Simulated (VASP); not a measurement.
# Sr3Li4Sb4 (Immm) in VASP: single point with r2SCAN

Aim: the single point of Sr3Li4Sb4 with r2SCAN.

Program: VASP 6.6.1. These are calculated values, not measurements. Logs are shortened: lines on timing, memory, paths and dates and some standing lists are left out, and cuts for length are marked.

## 1. The cell of the first run

The structure is orthorhombic, space group Immm (No. 71). The conventional cell has a = 4.822 Å, b = 7.525 Å, c = 15.874 Å, α = 90.00°, β = 90.00°, γ = 90.00°. Within 3.8 Å of Li (site symmetry m) lie 4 Sb at 2.88 to 2.93 Å and 3 Li at 2.91 to 3.47 Å and 3 Sr at 3.40 to 3.41 Å. Within 4.4 Å of Sr (site symmetry mmm) lie 6 Sb at 3.35 to 3.39 Å and 8 Li at 3.97 Å and 4 Sr at 4.30 Å. Within 4.5 Å of Sr (site symmetry mm2) lie 6 Li at 3.40 to 3.41 Å and 8 Sb at 3.46 to 3.99 Å and 3 Sr at 4.14 to 4.30 Å. Within 3.8 Å of Sb (site symmetry m2m) lie 1 Sb at 2.87 Å and 2 Li at 2.93 Å and 6 Sr at 3.35 to 3.49 Å. Within 3.8 Å of Sb (site symmetry mm2) lie 6 Li at 2.88 to 2.90 Å and 3 Sr at 3.39 to 3.46 Å.

## 2. Single point, r2SCAN

Contents of POSCAR:

```
Sr3Li4Sb4
1.0
   -2.4109091198      3.7624931620      7.9370848685
    2.4109091198     -3.7624931620      7.9370848685
    2.4109091198      3.7624931620     -7.9370848685
Li Sr Sb
4 3 4
Direct
    0.9824940404      0.1759274066      0.8065666338
    0.6306392272      0.8240725934      0.8065666338
    0.3693607728      0.1759274066      0.1934333662
    0.0175059596      0.8240725934      0.1934333662
    0.0000000000      0.5000000000      0.5000000000
    0.6305123400      0.6305123400      0.0000000000
    0.3694876600      0.3694876600      0.0000000000
    0.6903755521      0.0000000000      0.6903755521
    0.3096244479      0.0000000000      0.3096244479
    0.2135754184      0.7135754184      0.5000000000
    0.7864245816      0.2864245816      0.5000000000
```

Contents of INCAR.step1:

```
  PREC = Accurate
  ENCUT = 520
  ISMEAR = -1
  SIGMA = 0.1
  LREAL = False
  LASPH = True
  NELM = 60
  NBANDS = 42
  GGA = PE
  ALGO = Normal
  EDIFF = 1E-4
  LWAVE = True
  LCHARG = False
```

Contents of INCAR.step2:

```
  PREC = Accurate
  ENCUT = 520
  EDIFF = 1E-6
  ISMEAR = -1
  SIGMA = 0.1
  LREAL = False
  LASPH = True
  NELM = 60
  ALGO = Normal
  ISIF = 2
  LWAVE = False
  LCHARG = False
  METAGGA = R2SCAN
  LMIXTAU = True
  NBANDS = 42
  ISTART = 1
```

Contents of KPOINTS:

```
regular mesh
0
Gamma
  5 5 5
```

Potentials or basis: VASP PAW PBE potentials, release 64 (Li_sv, Sr_sv, Sb).

Command:

```
$ cat potpaw_PBE.64/Li_sv/POTCAR potpaw_PBE.64/Sr_sv/POTCAR potpaw_PBE.64/Sb/POTCAR > POTCAR
$ cp INCAR.step1 INCAR
$ mpirun -np 1 vasp_std > vasp.out
$ cp INCAR.step2 INCAR
$ mpirun -np 1 vasp_std > vasp.out
```

OUTCAR:

```text
PREC = Accurate
   ENCUT = 520
   EDIFF = 1E-6
   ISMEAR = -1
   LREAL = False
   LASPH = True
   NELM = 60
   ISIF = 2
   METAGGA = R2SCAN
   ISTART = 1

 ion  position               nearest neighbor table
   1  0.982  0.176  0.807-  10 2.88  10 2.88  11 2.90   8 2.93   7 3.40   6 3.41   6 3.41
   2  0.631  0.824  0.807-  11 2.88  11 2.88  10 2.90   8 2.93   6 3.40   7 3.41   7 3.41
   3  0.369  0.176  0.193-  10 2.88  10 2.88  11 2.90   9 2.93   7 3.40   6 3.41   6 3.41
   4  0.018  0.824  0.193-  11 2.88  11 2.88  10 2.90   9 2.93   6 3.40   7 3.41   7 3.41
   5  0.000  0.500  0.500-   9 3.35   8 3.35   9 3.35   8 3.35  10 3.39  11 3.39   6 4.30   7 4.30
                             6 4.30   7 4.30
   6  0.631  0.631  0.000-   2 3.40   4 3.40   1 3.41   1 3.41   3 3.41   3 3.41  11 3.46  11 3.46
                             9 3.49   9 3.49   8 3.49   8 3.49  10 3.99  10 3.99   7 4.14   5 4.30
   7  0.369  0.369  0.000-   3 3.40   1 3.40   4 3.41   4 3.41   2 3.41   2 3.41  10 3.46  10 3.46
                             8 3.49   8 3.49   9 3.49   9 3.49  11 3.99  11 3.99   6 4.14   5 4.30
   8  0.690  0.000  0.690-   9 2.87   1 2.93   2 2.93   5 3.35   5 3.35   7 3.49   7 3.49   6 3.49
                             6 3.49
   9  0.310  0.000  0.310-   8 2.87   4 2.93   3 2.93   5 3.35   5 3.35   6 3.49   6 3.49   7 3.49
                             7 3.49
  10  0.214  0.714  0.500-   3 2.88   3 2.88   1 2.88   1 2.88   2 2.90   4 2.90   5 3.39   7 3.46
                             7 3.46   6 3.99   6 3.99
  11  0.786  0.286  0.500-   2 2.88   2 2.88   4 2.88   4 2.88   3 2.90   1 2.90   5 3.39   6 3.46
                             6 3.46   7 3.99   7 3.99

  LATTYP: Found a body centered orthorhombic cell.
 ALAT       =     4.8218182396
 B/A-ratio  =     1.5606117755
 C/A-ratio  =     3.2921543178

  Lattice vectors:

 A1 = (  -2.4109091198,   3.7624931620,   7.9370848685)
 A2 = (   2.4109091198,  -3.7624931620,   7.9370848685)
 A3 = (   2.4109091198,   3.7624931620,  -7.9370848685)

Analysis of symmetry for initial positions (statically):
=====================================================================
 Subroutine PRICEL returns:
 Original cell was already a primitive cell.

 Routine SETGRP: Setting up the symmetry group for a
 body centered orthorhombic supercell.

 Subroutine GETGRP returns: Found  8 space group operations
 (whereof  8 operations were pure point group operations)
 out of a pool of  8 trial point group operations.

The static configuration has the point symmetry D_2h.

Analysis of symmetry for dynamics (positions and initial velocities):
=====================================================================
 Subroutine PRICEL returns:
 Original cell was already a primitive cell.

 Routine SETGRP: Setting up the symmetry group for a
 body centered orthorhombic supercell.

 Subroutine GETGRP returns: Found  8 space group operations
 (whereof  8 operations were pure point group operations)
 out of a pool of  8 trial point group operations.

The dynamic configuration has the point symmetry D_2h.

 Subroutine INISYM returns: Found  8 space group operations
 (whereof  8 operations are pure point group operations),
 and found     1 'primitive' translations

----------------------------------------------------------------------------------------

                                     Primitive cell

  volume of cell :     287.9901

  direct lattice vectors                    reciprocal lattice vectors
    -2.410909120  3.762493162  7.937084869     0.000000000  0.132890607  0.062995421
     2.410909120 -3.762493162  7.937084869     0.207390646  0.000000000  0.062995421
     2.410909120  3.762493162 -7.937084869     0.207390646  0.132890607  0.000000000

  length of vectors
     9.108575838  9.108575838  9.108575838     0.147065756  0.216747095  0.246314420

  position of ions in fractional coordinates (direct lattice)
     0.982494040  0.175927407  0.806566634
     0.630639227  0.824072593  0.806566634
     0.369360773  0.175927407  0.193433366
     0.017505960  0.824072593  0.193433366
     0.000000000  0.500000000  0.500000000
     0.630512340  0.630512340  0.000000000
     0.369487660  0.369487660  0.000000000
     0.690375552  0.000000000  0.690375552
     0.309624448  0.000000000  0.309624448
     0.213575418  0.713575418  0.500000000
     0.786424582  0.286424582  0.500000000

  ion indices of the primitive-cell ions
   primitive index   ion index
                 1           1
                 2           2
                 3           3
                 4           4
                 5           5
                 6           6
                 7           7
                 8           8
                 9           9
                10          10
                11          11

----------------------------------------------------------------------------------------

 KPOINTS: regular mesh

Automatic generation of k-mesh.
 Grid dimensions read from file:
 generate k-points for:    5    5    5

 Generating k-lattice:

  Cartesian coordinates                     Fractional coordinates (reciprocal lattice)
     0.000000000  0.026578121  0.012599084     0.200000000 -0.000000000  0.000000000
     0.041478129  0.000000000  0.012599084    -0.000000000  0.200000000  0.000000000
     0.041478129  0.026578121  0.000000000     0.000000000  0.000000000  0.200000000

  Length of vectors
     0.029413151  0.043349419  0.049262884

  Shift w.r.t. Gamma in fractional coordinates (k-lattice)
     0.000000000  0.000000000  0.000000000

 Subroutine IBZKPT returns following result:
 ===========================================

 Found     27 irreducible k-points:

 Following reciprocal coordinates:
            Coordinates               Weight
  0.000000  0.000000  0.000000      1.000000
  0.200000  0.000000 -0.000000      4.000000
  0.400000  0.000000  0.000000      4.000000
  0.000000  0.200000  0.000000      4.000000
  0.200000  0.200000  0.000000      8.000000
  0.400000  0.200000  0.000000      8.000000
[... 16 lines left out ...]
 -0.400000 -0.200000  0.200000      4.000000
 -0.200000 -0.200000  0.200000      2.000000
 [... further k-points ...]
   k-points           NKPTS =     27   k-points in BZ     NKDIM =     27   number of bands    NBANDS=     42
   number of dos      NEDOS =    301   number of ions     NIONS =     11
   total plane-waves  NPLWV = 343000
   dimension x,y,z NGX =    70 NGY =   70 NGZ =   70
   dimension x,y,z NGXF=   140 NGYF=  140 NGZF=  140
   ions per type =               4   3   4
   NGX,Y,Z   is equivalent  to a cutoff of  12.78, 12.78, 12.78 a.u.
   NGXF,Y,Z  is equivalent  to a cutoff of  25.55, 25.55, 25.55 a.u.
 SYSTEM =  unknown system
   PREC   = accura    normal or accurate (medium, high low for compatibility)
   ISTART =      1    job   : 0-new  1-cont  2-samecut
   ICHARG =      0    charge: 1-file 2-atom 10-const
   ISPIN  =      1    spin polarized calculation?
   LNONCOLLINEAR =      F non collinear calculations
   LSORBIT =      F    spin-orbit coupling
   LASPH  =      T    aspherical Exc in radial PAW
   ENCUT  =  520.0 eV  38.22 Ry    6.18 a.u.  16.94 16.94 16.94*2*pi/ulx,y,z
   NELM   =     60;   NELMIN=  2; NELMDL=  0     # of ELM steps
   EDIFF  = 0.1E-05   stopping-criterion for ELM
   LREAL  =      F    real-space projection
   EDIFFG = 0.1E-04   stopping-criterion for IOM
   NSW    =      0    number of steps for IOM
   IBRION =     -1    ionic relax: 0-MD 1-quasi-New 2-CG
   NFREE  =      0    steps in history (QN), initial steepest desc. (CG)
   ISIF   =      2    stress and relaxation
   ISYM   =      2    0-nonsym 1-usesym 2-fastsym
   POTIM  = 0.5000    time-step for ionic-motion
   TEBEG  =    0.0;   TEEND  =   0.0 temperature during run
   PSTRESS=    0.0 pullay stress
   NELECT =      62.0000    total number of electrons
   NUPDOWN=      -1.0000    fix difference up-down
   EMIN   =  10.00;   EMAX   =-10.00  energy-range for DOS
   EFERMI =   0.00;   METHOD = LEGACY
   ISMEAR =    -1;   SIGMA  =   0.10  broadening in eV -4-tet -1-fermi 0-gaus
   EFERMI_NEDOS =   21; number of points for ismear=-14 and -15
   IALGO  =     38    algorithm
   IMIX   =      4    mixing-type and parameters
     AMIX     =   0.40;   BMIX     =  1.00
     AMIX_MAG =   1.60;   BMIX_MAG =  1.00
  volume/ion in A,a.u.               =      26.18       176.68
  Fermi-wavevector in a.u.,A,eV,Ry     =   0.981174  1.854151 13.098372  0.962703
  Thomas-Fermi vector in A             =   2.112161
   LORBIT       =      0    0 simple, 1 ext, 2 COOP (PROOUT), +10 PAW based schemes
   METAGGA = R2SCAN    functional components
   LHFCALC =     F    Hartree Fock is set to
   AEXX    =    0.0000 exact exchange contribution
   IVDW    =     0    specifies the selected vdW correction
   LEPSILON=     F    determine dielectric tensor
   LRPA    =     F    only Hartree local field effects (RPA)
 non-spin polarized calculation
  energy-cutoff  :      520.00
  volume of cell :      287.99
 maximum number of plane-waves:      7783
 NGX is ok and might be reduce to    70
   NGX = 33   NGY = 33   NGZ = 33

 number of electron      62.0000003 magnetization

 Free energy of the ion-electron system (eV)
  ---------------------------------------------------
  ext. energy  EPLUGINS =         0.00000000
  ---------------------------------------------------
  free energy    TOTEN  =      -169.11304932 eV

  energy without entropy =     -169.07356492  energy(sigma->0) =     -169.09330712

 E-fermi :   4.0458     XC(G=0):  -9.2266

 val. band max:        4.0377076520   @ k =  -0.2000  -0.2000   0.2000
 cond. band min:       4.0544853250   @ k =   0.4000  -0.2000   0.2000
 fundamental gap:      0.0167776730
 Fermi energy:         4.0458496471

 k-point     1 :       0.0000    0.0000    0.0000
  band No.  band energies     occupation
      1     -43.7440      2.00000
      2     -43.7424      2.00000
      3     -43.7386      2.00000
      4     -43.7371      2.00000
      5     -32.9875      2.00000
      6     -32.9835      2.00000
[... 1069 lines left out ...]
     41       7.7062      0.00000
     42       7.8679      0.00000

 [... further k-points ...]

------------------------ aborting loop because EDIFF is reached ----------------------------------------

  FORCE on cell =-STRESS in cart. coord.  units (eV):
  Direction    XX          YY          ZZ          XY          YZ          ZX
  --------------------------------------------------------------------------------------
  -------------------------------------------------------------------------------------
  Total        0.0711410      0.1529903      0.0908666     -0.0000000      0.0000000      0.0000000
  in kB        0.3957790      0.8511322      0.5055188     -0.0000000      0.0000000      0.0000000
  external PRESSURE =       0.5841433 kB  Pullay stress =       0.0000000 kB

 VOLUME and BASIS-vectors are now :
 -----------------------------------------------------------------------------
  energy-cutoff  :      520.00
  volume of cell :      287.99
      direct lattice vectors                 reciprocal lattice vectors
    -2.410909120  3.762493162  7.937084869     0.000000000  0.132890607  0.062995421
     2.410909120 -3.762493162  7.937084869     0.207390646  0.000000000  0.062995421
     2.410909120  3.762493162 -7.937084869     0.207390646  0.132890607  0.000000000

 POSITION                                       TOTAL-FORCE (eV/Angst)
 -----------------------------------------------------------------------------------
      0.00000      6.06940      2.79270         0.000000     -0.000785     -0.021592
      2.41091      2.30691      5.14438        -0.000000     -0.000785      0.021592
     -0.00000      1.45558      2.79270         0.000000      0.000785     -0.021592
      2.41091     -2.30691      5.14438        -0.000000      0.000785      0.021592
      2.41091      0.00000      0.00000         0.000000      0.000000     -0.000000
      0.00000      0.00000     10.00886         0.000000      0.000000     -0.009095
      0.00000      0.00000      5.86531        -0.000000     -0.000000      0.009095
      0.00000      5.19507      0.00000         0.000000      0.037682     -0.000000
      0.00000      2.32992      0.00000        -0.000000     -0.037682      0.000000
      2.41091     -0.00000      3.39033         0.000000     -0.000000      0.000439
      0.00000      3.76249      4.54675        -0.000000      0.000000     -0.000439
 -----------------------------------------------------------------------------------
    total drift:                               -0.000000      0.000000     -0.000000

  FREE ENERGIE OF THE ION-ELECTRON SYSTEM (eV)
  ---------------------------------------------------
  free  energy   TOTEN  =      -169.1130493230 eV

  energy  without entropy=     -169.0735649206  energy(sigma->0) =     -169.09330712
```

It took 32 min on 1 thread of Intel Xeon Platinum 8559C (Emerald Rapids), shared host; peak memory 0.91 GiB.

Results:

```yaml
Free_energy: -169.1130 eV
Largest_force: 0.038 eV/Å
Band_gap_on_the_k_mesh: zero (bands 31 and 32 overlap by 0.11 eV)
```

Forces on the atoms (eV/Å):
```
Li   0.000 -0.001 -0.022
Li   0.000 -0.001  0.022
Li   0.000  0.001 -0.022
Li   0.000  0.001  0.022
Sr   0.000  0.000  0.000
Sr   0.000  0.000 -0.009
Sr   0.000  0.000  0.009
Sb   0.000  0.038  0.000
Sb   0.000 -0.038  0.000
Sb   0.000  0.000  0.000
Sb   0.000  0.000  0.000
```

Levels at points of the mesh, in eV from the Fermi level:
```
           k point  band 27  band 28  band 29  band 30  band 31  band 32  band 33  band 34  band 35  band 36
(0.00, 0.00, 0.00)    -1.09    -0.93    -0.33    -0.29    -0.13     1.14     1.59     2.21     2.31     2.64
```

Caveat: the cutoff is under 1.25 times the usual one of these potentials, so pressure, stress and relaxed cells hold a basis-set (Pulay) error; the PAW data sets were made with another functional, which shifts forces and pressure a little; spin-orbit coupling is left out, which moves the levels of the heavy elements.
